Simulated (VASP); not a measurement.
# GaIr in VASP: further runs, part 2 of 2

VASP 6.6.1. The steps go on from the part before.

### Step 4. Single point, r2SCAN (strain +0.000 along x and y, -0.030 along z)

POSCAR reads:

```
GaIr
1.0
    3.0040000000      0.0000000000      0.0000000000
    0.0000000000      3.0040000000      0.0000000000
    0.0000000000      0.0000000000      2.9138800000
Ga Ir
1 1
Direct
    0.0000000000      0.0000000000      0.0000000000
    0.5000000000      0.5000000000      0.5000000000
```

INCAR.step1 reads:

```
PREC     = Accurate       # precision mode
ENCUT    = 620            # plane-wave cutoff, eV
ISMEAR   = 0              # smearing method
SIGMA    = 0.15           # smearing width, eV
LREAL    = False          # projectors in reciprocal space
LASPH    = True           # aspherical terms in the spheres
NELM     = 120            # most SCF steps
NBANDS   = 22             # bands
GGA      = PE             # functional
ALGO     = Normal         # electronic algorithm
EDIFF    = 1E-5           # SCF threshold, eV
LWAVE    = True           # write WAVECAR
LCHARG   = False          # write CHGCAR
GGA_COMPAT= False
```

INCAR.step2 reads:

```
PREC     = Accurate       # precision mode
ENCUT    = 620            # plane-wave cutoff, eV
EDIFF    = 1E-6           # SCF threshold, eV
ISMEAR   = 0              # smearing method
SIGMA    = 0.15           # smearing width, eV
LREAL    = False          # projectors in reciprocal space
LASPH    = True           # aspherical terms in the spheres
NELM     = 120            # most SCF steps
ALGO     = Normal         # electronic algorithm
ISIF     = 2              # what is computed and relaxed
LWAVE    = False          # write WAVECAR
LCHARG   = False          # write CHGCAR
METAGGA  = R2SCAN         # meta-GGA
LMIXTAU  = True         
NBANDS   = 22             # bands
ISTART   = 1            
GGA_COMPAT= False
```

KPOINTS reads:

```
regular mesh
0
Gamma
  16 16 16
```

Potentials or basis: VASP PAW PBE potentials, release 64 (Ga_d, Ir_sv_GW).

Run with:

```sh
$ cat potpaw_PBE.64/Ga_d/POTCAR potpaw_PBE.64/Ir_sv_GW/POTCAR > POTCAR
$ cp INCAR.step1 INCAR
$ mpirun -np 1 vasp_std > vasp.out
$ cp INCAR.step2 INCAR
$ mpirun -np 1 vasp_std > vasp.out
```

Wall time 4.9 min (1 thread of Intel Xeon Platinum 8488C (Sapphire Rapids), shared host); peak memory 0.42 GiB.

Results (log left out):

- Free energy: -65.1390 eV
- Pressure: 14.4 GPa
- Band gap on the k mesh: zero (bands 15 and 16 overlap by 1.00 eV)

Stress tensor (GPa, compression positive):
```
12.58  0.00  0.00
 0.00 12.58  0.00
 0.00  0.00 18.06
```

Levels at points of the mesh, in eV from the Fermi level:
```tsv
k point	band 12	band 13	band 14	band 15	band 16	band 17	band 18	band 19
(0.00, 0.00, 0.00)	-5.76	-1.87	-1.66	-1.66	3.67	3.67	4.70	10.58
(0.50, 0.00, 0.00)	-5.47	-4.29	-3.86	-1.62	0.10	8.80	11.61	11.74
(0.50, 0.50, 0.00)	-4.02	-4.02	-2.86	-2.86	-0.35	2.88	4.00	9.47
(0.00, 0.00, 0.50)	-5.32	-4.31	-4.31	-1.80	0.76	8.73	11.76	11.76
(0.50, 0.00, 0.50)	-3.97	-3.73	-3.21	-3.07	-0.12	3.44	4.08	8.70
(0.50, 0.50, 0.50)	-7.49	-1.45	-0.21	0.07	3.50	3.50	3.60	7.19
```

Caveat: the cell differs from its parent crystal (strain +0.000 along x and y, -0.030 along z); the stress differs along the axes, from 13 to 18 GPa; the PAW data sets were made with another functional, which shifts forces and pressure a little; spin-orbit coupling is left out, which moves the levels of the heavy elements.

### Step 5. Single point, r2SCAN (strain -0.030 along x and y, -0.030 along z)

POSCAR reads:

```
GaIr
1.0
    2.9138800000      0.0000000000      0.0000000000
    0.0000000000      2.9138800000      0.0000000000
    0.0000000000      0.0000000000      2.9138800000
Ga Ir
1 1
Direct
    0.0000000000      0.0000000000      0.0000000000
    0.5000000000      0.5000000000      0.5000000000
```

INCAR.step1 reads:

```
SYSTEM = GaIr
ALGO     = Normal         ! electronic algorithm
EDIFF    = 1E-4           ! SCF threshold, eV
ENCUT    = 520            ! plane-wave cutoff, eV
GGA      = PE             ! functional
ISMEAR   = 0              ! smearing method
LASPH    = .TRUE.         ! aspherical terms in the spheres
LCHARG   = .FALSE.        ! write CHGCAR
LREAL    = .FALSE.        ! projectors in reciprocal space
LWAVE    = .TRUE.         ! write WAVECAR
NBANDS   = 18             ! bands
NELM     = 100            ! most SCF steps
PREC     = Accurate       ! precision mode
SIGMA    = 0.15           ! smearing width, eV
```

INCAR.step2 reads:

```
SYSTEM = GaIr
ALGO     = Normal         ! electronic algorithm
EDIFF    = 1E-7           ! SCF threshold, eV
ENCUT    = 520            ! plane-wave cutoff, eV
ISIF     = 2              ! what is computed and relaxed
ISMEAR   = 0              ! smearing method
ISTART   = 1            
LASPH    = .TRUE.         ! aspherical terms in the spheres
LCHARG   = .TRUE.         ! write CHGCAR
LELF     = .TRUE.         ! ELF
LMIXTAU  = .TRUE.       
LREAL    = .FALSE.        ! projectors in reciprocal space
LVHAR    = .TRUE.       
LWAVE    = .FALSE.        ! write WAVECAR
METAGGA  = R2SCAN         ! meta-GGA
NBANDS   = 18             ! bands
NELM     = 100            ! most SCF steps
PREC     = Accurate       ! precision mode
SIGMA    = 0.15           ! smearing width, eV
```

KPOINTS reads:

```
k-points
0
G
  16 16 16
  0 0 0
```

Potentials or basis: VASP PAW PBE potentials, release 64 (Ga_d, Ir).

Run with:

```sh
$ cat potpaw_PBE.64/Ga_d/POTCAR potpaw_PBE.64/Ir/POTCAR > POTCAR
$ cp INCAR.step1 INCAR
$ mpirun -np 1 vasp_std > vasp.out
$ cp INCAR.step2 INCAR
$ mpirun -np 1 vasp_std > vasp.out
```

It took 4.3 min on 1 thread of Oxide Virtual Turin-like, shared host; peak memory 0.18 GiB.

Results (log left out):

| Property | Result |
| --- | --- |
| Free energy | -64.3872 eV |
| Pressure | 38.1 GPa |
| Band gap on the k mesh | zero (bands 11 and 12 overlap by 0.91 eV) |

Levels at points of the mesh, in eV from the Fermi level:
```
           k point  band 8  band 9  band 10  band 11  band 12  band 13  band 14  band 15
(0.00, 0.00, 0.00)   -6.41   -1.96    -1.96    -1.96     4.01     4.01     4.01    11.50
(0.50, 0.00, 0.00)   -6.05   -4.64    -4.64    -1.92     0.28     8.83    12.37    12.37
(0.50, 0.50, 0.00)   -4.35   -4.35    -3.40    -3.40    -0.27     3.44     4.47     9.26
(0.50, 0.50, 0.50)   -8.29   -1.42    -0.14    -0.14     3.51     3.51     3.51     7.60
```

Caveat: the cell differs from its parent crystal (strain -0.030 along x and y, -0.030 along z); the cell stands under pressure; the PAW data sets were made with another functional, which shifts forces and pressure a little; spin-orbit coupling is left out, which moves the levels of the heavy elements.

### Step 6. Single point, r2SCAN (strain -0.015 along x and y, -0.015 along z)

POSCAR reads:

```
GaIr
1.0
    2.9589400000      0.0000000000      0.0000000000
    0.0000000000      2.9589400000      0.0000000000
    0.0000000000      0.0000000000      2.9589400000
Ga Ir
1 1
Direct
    0.0000000000      0.0000000000      0.0000000000
    0.5000000000      0.5000000000      0.5000000000
```

INCAR.step1 reads:

```
SYSTEM = GaIr
PREC = Accurate
ENCUT = 520
ISMEAR = 0
SIGMA = 0.15
LREAL = .FALSE.
LASPH = .TRUE.
NELM = 80
NBANDS = 18
GGA = PE
ALGO = Normal
EDIFF = 1E-4
LWAVE = .TRUE.
LCHARG = .FALSE.
```

INCAR.step2 reads:

```
SYSTEM = GaIr
PREC = Accurate
ENCUT = 520
EDIFF = 1E-6
ISMEAR = 0
SIGMA = 0.15
LREAL = .FALSE.
LASPH = .TRUE.
NELM = 80
ALGO = Normal
ISIF = 2
LWAVE = .FALSE.
LCHARG = .TRUE.
METAGGA = R2SCAN
LMIXTAU = .TRUE.
LELF = .TRUE.
LVHAR = .TRUE.
NBANDS = 18
ISTART = 1
```

KPOINTS reads:

```
regular mesh
0
G
  16 16 16
  0 0 0
```

Potentials or basis: VASP PAW PBE potentials, release 64 (Ga_d, Ir).

Run with:

```sh
$ cat potpaw_PBE.64/Ga_d/POTCAR potpaw_PBE.64/Ir/POTCAR > POTCAR
$ cp INCAR.step1 INCAR
$ mpirun -np 1 vasp_std > vasp.out
$ cp INCAR.step2 INCAR
$ mpirun -np 1 vasp_std > vasp.out
```

Run time: 4.3 min. Hardware: 1 thread of Oxide Virtual Turin-like, shared host; peak memory 0.18 GiB.

It converged, with:

```yaml
Free_energy: -64.5982 eV
Pressure: 20.6 GPa
Band_gap_on_the_k_mesh: zero (bands 11 and 12 overlap by 0.84 eV)
```

Levels at points of the mesh, in eV from the Fermi level:
```tsv
k point	band 9	band 10	band 11	band 12	band 13	band 14
(0.00, 0.00, 0.00)	-1.84	-1.84	-1.84	3.99	3.99	3.99
(0.50, 0.00, 0.00)	-4.33	-4.33	-1.80	0.25	8.90	12.04
(0.50, 0.50, 0.00)	-4.08	-3.19	-3.19	-0.26	3.20	4.10
(0.50, 0.50, 0.50)	-1.46	-0.14	-0.14	3.47	3.47	3.47
```

Caveat: the cell differs from its parent crystal (strain -0.015 along x and y, -0.015 along z); the cell stands under pressure; the PAW data sets were made with another functional, which shifts forces and pressure a little; spin-orbit coupling is left out, which moves the levels of the heavy elements.

### Step 7. Overview

```tsv
potentials or basis	cell	cutoff (eV)	gap on the mesh (eV)	pressure (GPa)
VASP PAW PBE potentials, release 64 (Ga_d, Ir)	a = 3.094, b = 3.094, c = 3.004 Å, 2 atoms	520	none	-7.4
VASP PAW PBE potentials, release 64 (Ga_d, Ir)	a = 3.049, b = 3.049, c = 3.094 Å, 2 atoms	520	none	-7.5
VASP PAW PBE potentials, release 64 (Ga_d, Ir_sv_GW)	a = 3.004, b = 3.004, c = 2.914 Å, 2 atoms	620	none	14.4
VASP PAW PBE potentials, release 64 (Ga_d, Ir)	a = 2.914 Å, 2 atoms	520	none	38.1
VASP PAW PBE potentials, release 64 (Ga_d, Ir)	a = 2.959 Å, 2 atoms	520	none	20.6
```

Alike in all rows: task single point; level r2SCAN; no spin polarisation; k mesh 16 × 16 × 16; smearing gaussian 0.15 eV.

Caveats: the PAW data sets were made with another functional, which shifts forces and pressure a little; spin-orbit coupling is left out, which moves the levels of the heavy elements; the cell stands under tension (at least some runs); the cell stands under pressure (at least some runs); the stress differs along the axes, from 13 to 18 GPa (at least some runs).

Total energies depend on the potentials used, so only differences within one code and one set of settings carry meaning.
